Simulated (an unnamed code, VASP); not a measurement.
**Cross-check of RaF2 between VASP and the unnamed code**

Aim: how closely do two programs agree when they are given the same cell, functional and k mesh? The cell is taken from a series of runs on this material, whose earlier steps may have relaxed or scaled it; both programs get it as it stands.

Calculated with the unnamed code; plane waves, with VASP 6.6.1 beside it; single point at PBEsol.

## (1) Set-up

The structure is cubic, space group Fm-3m (No. 225). Conventional cell: a = 6.368 Å, b = 6.368 Å, c = 6.368 Å, α = 90.00°, β = 90.00°, γ = 90.00°. Ra has 8 F at 2.76 Å nearest. F has 4 Ra at 2.76 Å nearest. Farther neighbours and most contacts between anions are not listed.

## (2) the unnamed code: single point, PBEsol

The unnamed code runs on its default PAW (the set named soft_2) files.

A single point gives forces, pressure and levels at one fixed geometry, so differences don't come from the geometry; what else differs is listed under the comparison.

Contents of input.yaml:

```yaml
crystal:
  lattice:
    - [0.0, 3.184, 3.184]
    - [3.184, 0.0, 3.184]
    - [3.184, 3.184, 0.0]
  atoms:
    - { symbol: Ra, position: [0.0, 0.0, 0.0] }
    - { symbol: F, position: [0.25, 0.25, 0.25] }
    - { symbol: F, position: [0.75, 0.75, 0.75] }
hamiltonian:
  xc: pbesol
  pseudopotentials: { kind: paw }
kpoints:
  mp_grid: { grid: [5, 5, 5] }
scf:
  occupations: { method: gaussian, width: 0.05 }
  n_extra_bands: 4
output:
  forces: true
  stress: true
  eigenvalues: true
```

The run is started by

```
dft run input.yaml --threads 2 --pin off --max-ram 4608MiB --backend cpu --events-out ev --progress --plain --runs-dir out
```

Numbers of over 12 decimals in the logs are rounded to 6 here.

The program printed:

```text
scf.n_extra_bands = 4 over 17 filled bands (N_el = 34.0): the run solves 21 bands
Engine: dft, aarch64-unknown-linux-gnu
Pseudopotentials: kind: paw
Pseudopotential: Ra, paw, valence charge 20, recommended cutoff 540 eV (normal), Ra.paw
Pseudopotential: F, paw, valence charge 7, recommended cutoff 420 eV (normal), F.paw
Functional definition: PBEsol
  exchange = pbesol_x
  correlation = pbesol_c
Crystal: 3 atoms, lattice volume = 64.558 Å³
Basis set: ecut = 540 eV, 1837 PW (Γ), exchange–correlation on 80×80×80 points (8 copies of the dense FFT grid, shifted against one another)
Bands: 21, of which v1, the nominal top of the filled ones, is band 17 counted from 1 (16 counted from 0)
Symmetry: 48 space group operations
Space group: Fm-3m (ITA 225), of the structure as read, at distance tolerance 4.0e-5 Å
k-points: 10 of 125
Non-local potential: Ra, projectors of the file, l = 0: 3, l = 1: 3, l = 2: 3, l = 3: 3
Non-local potential: F, projectors of the file, l = 0: 2, l = 1: 2, l = 2: 1
PAW form: soft (Blöchl's): semilocal exchange-correlation on the pseudo side does not see the compensation charge
PAW frozen core: Ra, regenerated for the run's functional, and the local potential with it (the file was generated under x = pbe(κ = 0.804, μ = 0.219515), c = pbe(β = 0.066725))
PAW frozen core: F, regenerated for the run's functional, and the local potential with it (the file was generated under x = pbe(κ = 0.804, μ = 0.219515), c = pbe(β = 0.066725))
PAW one-centre angular grid: Ra, 590 points (default); XC on 64 Gauss nodes
PAW one-centre angular grid: F, 110 points (default); XC on 64 Gauss nodes
Initial density: superposition of atomic densities (chi_scale 0.1, normalization cell, long waves kept (reshape's long-wave potential 0.00 eV rms))
Initial wavefunctions: pseudopotential atomic-orbital guess
Functional: x = pbesol(κ = 0.804, μ = 0.123457), c = pbesol(β = 0.046)
SCF iter   1: F=—  HF=-16800.466002 eV  |F-HF|=—  |Δ(HF+E_count)|=         —  Δρ=2.34e-1  dr2=3.31e1  ethr=3.10e-3  ⟨swp⟩=10.6  Hψ=1463  notcnv=0
preconditioner: auto → none  [insulator: Δε(μ)=2.264 eV  Ē_g=12.791 eV  σ=0.050 eV  W_gap=1.00  n_scr=14 (ndim 8)  ℏωp=21.7 eV  f_vac=0.027  D(μ)=0.00/eV (n_scr^D=0)  ε∞_Penn≈3.9]
SCF iter   2: F=—  HF=-16797.098784 eV  |F-HF|=—  |Δ(HF+E_count)|=    3.37e0  Δρ=1.97e-1  dr2=1.60e1  ethr=3.10e-3  ⟨swp⟩=6.7  Hψ=777  notcnv=0  defer=1
SCF iter   3: F=—  HF=-16792.114799 eV  |F-HF|=—  |Δ(HF+E_count)|=    4.98e0  Δρ=3.13e-2  dr2=5.72e-1  ethr=3.10e-3  ⟨swp⟩=4.3  Hψ=550  notcnv=0
SCF iter   4: F=—  HF=-16792.065525 eV  |F-HF|=—  |Δ(HF+E_count)|=   4.93e-2  Δρ=1.64e-2  dr2=1.22e-1  ethr=1.68e-3  ⟨swp⟩=2.6  Hψ=450  notcnv=0
SCF iter   5: F=—  HF=-16792.040334 eV  |F-HF|=—  |Δ(HF+E_count)|=   2.52e-2  Δρ=1.40e-3  dr2=1.20e-3  ethr=3.59e-4  ⟨swp⟩=3.1  Hψ=410  notcnv=0
SCF iter   6: F=—  HF=-16792.041488 eV  |F-HF|=—  |Δ(HF+E_count)|=   1.15e-3  Δρ=3.14e-4  dr2=4.63e-5  ethr=3.54e-6  ⟨swp⟩=2.0  Hψ=360  notcnv=0
SCF iter   7: F=—  HF=-16792.041588 eV  |F-HF|=—  |Δ(HF+E_count)|=   1.00e-4  Δρ=6.17e-5  dr2=2.70e-6  ethr=1.36e-7  ⟨swp⟩=2.0  Hψ=298  notcnv=0
SCF iter   8: F=—  HF=-16792.041588 eV  |F-HF|=—  |Δ(HF+E_count)|=   4.82e-7  Δρ=2.73e-5  dr2=5.00e-7  ethr=7.96e-9  ⟨swp⟩=2.0  Hψ=264  notcnv=0
SCF iter   9: F=-16792.041588 eV  HF=-16792.041588 eV  |F-HF|=7.43e-9  |Δ(HF+E_count)|=   9.08e-8  Δρ=3.54e-6  dr2=1.02e-8  ethr=2.94e-10  ⟨swp⟩=9.5  Hψ=1271  notcnv=0
SCF 1 converged in 9 iterations: F = -16792.041588 eV  dr2 = 1.02e-8
  greatest PAW one-centre occupation: 0.994 electrons in one spin orbital (limit 2), on the Ra atom at site 0 (counted from 0), in its partial waves of l = 2
SCF converged after 9 iterations
Free energy (F): -16792.041588 eV
Harris-Foulkes:  -16792.041588 eV  (|F-HF|=7.43e-9)
Internal energy: -16792.041588 eV  (E = F + TS)
E sigma→0 (E₀):  -16792.041588 eV
Fermi energy:    7.626960 eV
--- Per-component energies (eV) ---
  E_band       = -599.301448
  E_kinetic    = 738.707169
  E_local      = -4094.707388  (includes V_loc(G=0)·N_el)
  E_nonlocal   = 636.222520
  E_hartree    = 1537.419234
  E_xc         = -752.977081
  E_vxc        = -400.772343  (∫ρ·V_xc dr)
  E_paw        = -11647.007438  (= ΣΔE_a)
  E_vpaw       = -553.587879  (= ΣTr[D̂ρ^β])
  E_aug_tail   = 0.001364  (compensation charges beyond the density's cutoff)
  E_ewald      = -3210.003068
  E_core_change = 0.303100  (= ΣΔE_core)
  E_smearing   = -0.000000  (= −TS)
  E_closure    = 0.000000  (closes the sum)
  Σ components = -16792.041588   (vs F -16792.041588, Δ=0.00e0)
--- Forces (eV/Å), atoms counted from 1 ---
  atom   1  Ra    -0.00000000     0.00000000     0.00000000
  atom   2  F      0.00000000     0.00000000     0.00000000
  atom   3  F      0.00000000    -0.00000000     0.00000000
  max |Σ_I F_I| component: 6.94e-18 eV/Å
--- Stress (GPa, compression-positive) ---
       -0.961514      -0.000000       0.000000
       -0.000000      -0.961514      -0.000000
        0.000000      -0.000000      -0.961514
  P = ⅓ Tr σ = -0.9615 GPa (-9.615 kbar)
--- Band table (eV; the first three rows and the last of 10) ---
  k-point 0: bands = [... 13 lower, 3.1844, 4.4929, 4.4929, 4.4929, 10.6069, 14.3775, 14.3775, 16.4907]
  k-point 1: bands = [... 13 lower, 3.5869, 4.2318, 4.4849, 4.4849, 11.5351, 14.2587, 14.2587, 15.9040]
  k-point 2: bands = [... 13 lower, 3.8937, 4.2663, 4.5179, 4.5179, 13.0528, 14.1878, 14.1878, 14.4339]
  k-point 9: bands = [... 13 lower, 4.1377, 4.2320, 4.4314, 4.5667, 12.2339, 14.7070, 14.7362, 15.0301]
```

Elapsed: 1.4 s, on 2 threads of Arm Neoverse V2, shared host; peak memory 0.39 GiB.

The run ends at a pressure of -0.96 GPa.

## (3) VASP: single point, PBEsol

The same cell, functional, mesh and smearing now go to VASP, with its own data sets and cutoff.

Lines of VASP's logs that name or quote its potential files are left out.

Contents of INCAR:

```
SYSTEM = RaF2
PREC = Accurate
ENCUT = 790
EDIFF = 1E-06
NELM = 100
ISMEAR = 0
SIGMA = 0.05
LREAL = .FALSE.
ALGO = Normal
GGA = PS
NBANDS = 18
LORBIT = 11
LWAVE = .FALSE.
LCHARG = .FALSE.
KPAR = 2
ISIF = 2
```

Contents of POSCAR:

```
RaF2
1.0
    0.0000000000      3.1840000000      3.1840000000
    3.1840000000      0.0000000000      3.1840000000
    3.1840000000      3.1840000000      0.0000000000
Ra F
1 2
Direct
    0.0000000000      0.0000000000      0.0000000000
    0.2500000000      0.2500000000      0.2500000000
    0.7500000000      0.7500000000      0.7500000000
```

Contents of KPOINTS:

```
Automatic mesh
0
Gamma
5 5 5
0 0 0
```

Potentials, in the order of the species: Ra_sv and F_GW (PBE family, release 64).

The run is started by

```
mpirun -np 2 vasp_std
```

The program printed:

```text
[banner, memory and clock lines left out]
running    2 mpi-ranks, on    1 nodes
 distrk:  each k-point on    1 cores,    2 groups
 distr:  one band on    1 cores,    1 groups

 POSCAR found type information on POSCAR RaF
 POSCAR found :  2 types and       3 ions
|                                                                             |
|               ----> ADVICE to this user running VASP <----                  |
|                                                                             |
|     You enforced a specific xc type in the INCAR file but a different       |
|     [... a line on the potential file left out ...]
|     I HOPE YOU KNOW WHAT YOU ARE DOING!                                     |
|                                                                             |

 LDA part: xc-table for (Slater+PW92), standard interpolation
 POSCAR, INCAR and KPOINTS ok, starting setup
 FFT: planning ... GRIDC
 FFT: planning ... GRID_SOFT
 FFT: planning ... GRID
 WAVECAR not read
 entering main loop
       N       E                     dE             d eps       ncg     rms          rms(c)
DAV:   1     0.299451262752E+03    0.29945E+03   -0.14270E+04   360   0.172E+03
DAV:   2     0.972597922858E+01   -0.28973E+03   -0.27894E+03   536   0.338E+02
DAV:   3    -0.177912865726E+02   -0.27517E+02   -0.27433E+02   456   0.129E+02
DAV:   4    -0.184228375185E+02   -0.63155E+00   -0.63089E+00   536   0.211E+01
DAV:   5    -0.184496932568E+02   -0.26856E-01   -0.26853E-01   568   0.331E+00    0.108E+01
DAV:   6    -0.168504906857E+02    0.15992E+01   -0.67898E+00   384   0.213E+01    0.427E+00
DAV:   7    -0.168471370527E+02    0.33536E-02   -0.51126E-01   448   0.556E+00    0.833E+00
DAV:   8    -0.168506061629E+02   -0.34691E-02   -0.10136E-02   584   0.691E-01    0.891E+00
DAV:   9    -0.168587875674E+02   -0.81814E-02   -0.69396E-02   398   0.274E+00    0.789E-01
DAV:  10    -0.168577561361E+02    0.10314E-02   -0.50651E-03   524   0.566E-01    0.112E+00
DAV:  11    -0.168603906221E+02   -0.26345E-02   -0.62459E-03   382   0.476E-01    0.348E-01
DAV:  12    -0.168605099018E+02   -0.11928E-03   -0.53477E-04   506   0.158E-01    0.519E-01
DAV:  13    -0.168605918138E+02   -0.81912E-04   -0.15857E-04   452   0.835E-02    0.208E-01
DAV:  14    -0.168605734003E+02    0.18413E-04   -0.37201E-05   498   0.486E-02    0.132E-01
DAV:  15    -0.168605690831E+02    0.43172E-05   -0.13050E-05   392   0.261E-02    0.105E-02
DAV:  16    -0.168605688346E+02    0.24849E-06   -0.55622E-06   466   0.156E-02
   1 F= -.16860569E+02 E0= -.16860569E+02  d E =-.297085E-20
```

OUTCAR, selected parts (step 3):

```text
ion  position               nearest neighbor table
   1  0.000  0.000  0.000-   3 2.76   3 2.76   3 2.76   2 2.76   2 2.76   2 2.76   3 2.76   2 2.76

  LATTYP: Found a face centered cubic cell.
 ALAT       =     6.3680000000

 Subroutine GETGRP returns: Found 48 space group operations
 (whereof 48 operations were pure point group operations)

The static configuration has the point symmetry O_h .

 Found     10 irreducible k-points:

   k-points           NKPTS =     10   k-points in BZ     NKDIM =     10   number of bands    NBANDS=     18

   dimension x,y,z NGX =    42 NGY =   42 NGZ =   42
   dimension x,y,z NGXF=    84 NGYF=   84 NGZF=   84

   ENCUT  =  790.0 eV  58.06 Ry    7.62 a.u.  10.32 10.32 10.32*2*pi/ulx,y,z

   NELECT =      24.0000    total number of electrons

 k-points in reciprocal lattice and weights: Automatic mesh
   0.00000000  0.00000000  0.00000000       0.008
   0.20000000  0.00000000  0.00000000       0.064
   0.40000000  0.00000000  0.00000000       0.064
   0.20000000  0.20000000  0.00000000       0.048
   0.40000000  0.20000000  0.00000000       0.192
  -0.40000000  0.20000000  0.00000000       0.192
  -0.20000000  0.20000000  0.00000000       0.096
   0.40000000  0.40000000  0.00000000       0.048
  -0.40000000  0.40000000  0.00000000       0.096
  -0.40000000  0.40000000  0.20000000       0.192

 average (electrostatic) potential at core
       1 -56.1957       2-111.8061       3-111.8061

 E-fermi :  -0.5364

 k-point     1 :       0.0000    0.0000    0.0000
  band No.  band energies     occupation
    ...
      8      -2.3187      2.00000
      9      -2.3187      2.00000
     10      -1.0094      2.00000
     11      -1.0094      2.00000
     12      -1.0094      2.00000
     13       5.0955      0.00000
     14       8.8705      0.00000
     15       8.8705      0.00000
     16      10.9843      0.00000
     17      10.9843      0.00000
    ...

 k-point     2 :       0.2000    0.0000    0.0000
  band No.  band energies     occupation
    ...
      8      -2.1694      2.00000
      9      -1.9166      2.00000
     10      -1.2710      2.00000
     11      -1.0182      2.00000
     12      -1.0182      2.00000
     13       6.0236      0.00000
     14       8.7524      0.00000
     15       8.7524      0.00000
     16      10.3987      0.00000
     17      11.0632      0.00000
    ...

 k-point     3 :       0.4000    0.0000    0.0000
  band No.  band energies     occupation
    ...
      8      -1.9752      2.00000
      9      -1.6086      2.00000
     10      -1.2381      2.00000
     11      -0.9864      2.00000
     12      -0.9864      2.00000
     13       7.5425      0.00000
     14       8.6822      0.00000
     15       8.6822      0.00000
     16       8.9290      0.00000
     17      11.4132      0.00000
    ...

  Total       -0.4633863     -0.4633863     -0.4633863      0.0000000      0.0000000     -0.0000000
  in kB      -11.5001795    -11.5001795    -11.5001795      0.0000000      0.0000000     -0.0000000
  external PRESSURE =     -11.5001795 kB  Pullay stress =       0.0000000 kB

  energy-cutoff  :      790.00
  volume of cell :       64.56
      direct lattice vectors                 reciprocal lattice vectors
     0.000000000  3.184000000  3.184000000    -0.157035176  0.157035176  0.157035176
     3.184000000  0.000000000  3.184000000     0.157035176 -0.157035176  0.157035176
     3.184000000  3.184000000  0.000000000     0.157035176  0.157035176 -0.157035176

 POSITION                                       TOTAL-FORCE (eV/Angst)
 -----------------------------------------------------------------------------------
      0.00000      0.00000      0.00000        -0.000000     -0.000000     -0.000000
      1.59200      1.59200      1.59200         0.000000      0.000000      0.000000
      4.77600      4.77600      4.77600        -0.000000     -0.000000     -0.000000
 -----------------------------------------------------------------------------------
    total drift:                               -0.000000     -0.000000      0.000000

  FREE ENERGIE OF THE ION-ELECTRON SYSTEM (eV)
  ---------------------------------------------------
  free  energy   TOTEN  =       -16.8605688346 eV

  energy  without entropy=      -16.8605688346  energy(sigma->0) =      -16.86056883

 total charge
# of ion       s       p       d       f       tot
--------------------------------------------------
    1        1.964   5.303   0.152   0.060   7.479
    2        1.662   4.127   0.000   0.000   5.788
    3        1.662   4.127   0.000   0.000   5.788
--------------------------------------------------
tot          5.288  13.556   0.152   0.060  19.056

[... 3 further parts left out ...]
```

The run ends at a pressure of -1.15 GPa.

## (4) Differences

Known differences besides the PAW data sets themselves: the data sets hold 34 valence electrons in the unnamed code (default PAW (the set named soft_2) files) and 24 in VASP; the cutoff is 540 eV in the unnamed code and 790 eV in VASP; the unnamed code makes its cores anew for this functional, VASP keeps those of its PBE data sets; VASP leaves aspherical gradient terms in its spheres out (LASPH is not set), the unnamed code keeps them. Total energies have different zeros and are not compared.

Compared:

| quantity | unnamed code | VASP | difference |
| --- | --- | --- | --- |
| pressure (GPa) | -0.96 | -1.15 | +0.19 |
| gap on the k mesh (eV) | 5.961 | 5.954 | +0.007 |

## (5) Looking for the cause

How far does this hang on the set-up? Further runs change one program's set-up at a time, as the table lists.

| run | difference in gap on the k mesh (eV) |
| --- | --- |
| as above | 0.0073 |
| VASP with the data sets Ra_sv and F_h and a cutoff of 1240 eV | 0.0073 |

## (6) What came out

* difference in gap on the k mesh (single point, PBEsol): 0.0073 eV

What this shows: The difference in gap on the k mesh is 0.0073 eV (single point, PBEsol), within the 0.08 eV picked in this series as the mark of a large difference. For single point, PBEsol: no further run halves the difference in gap on the k mesh. Differences of this kind measure data sets and numerical settings, not the functional's error against experiment.

[Lines on the potential files, build, host, timing and source positions are cut from VASP's logs without a mark.]

[Logs are printed without paths, hosts, clocks, repeated set-up lines and the standing remarks that a program may print on its own settings, such as how far it seeks lower states.]

[Hosts, paths, dates, database ids (printed as entryN), source tags and the programs' standing remarks are cut or masked in the printed files.]
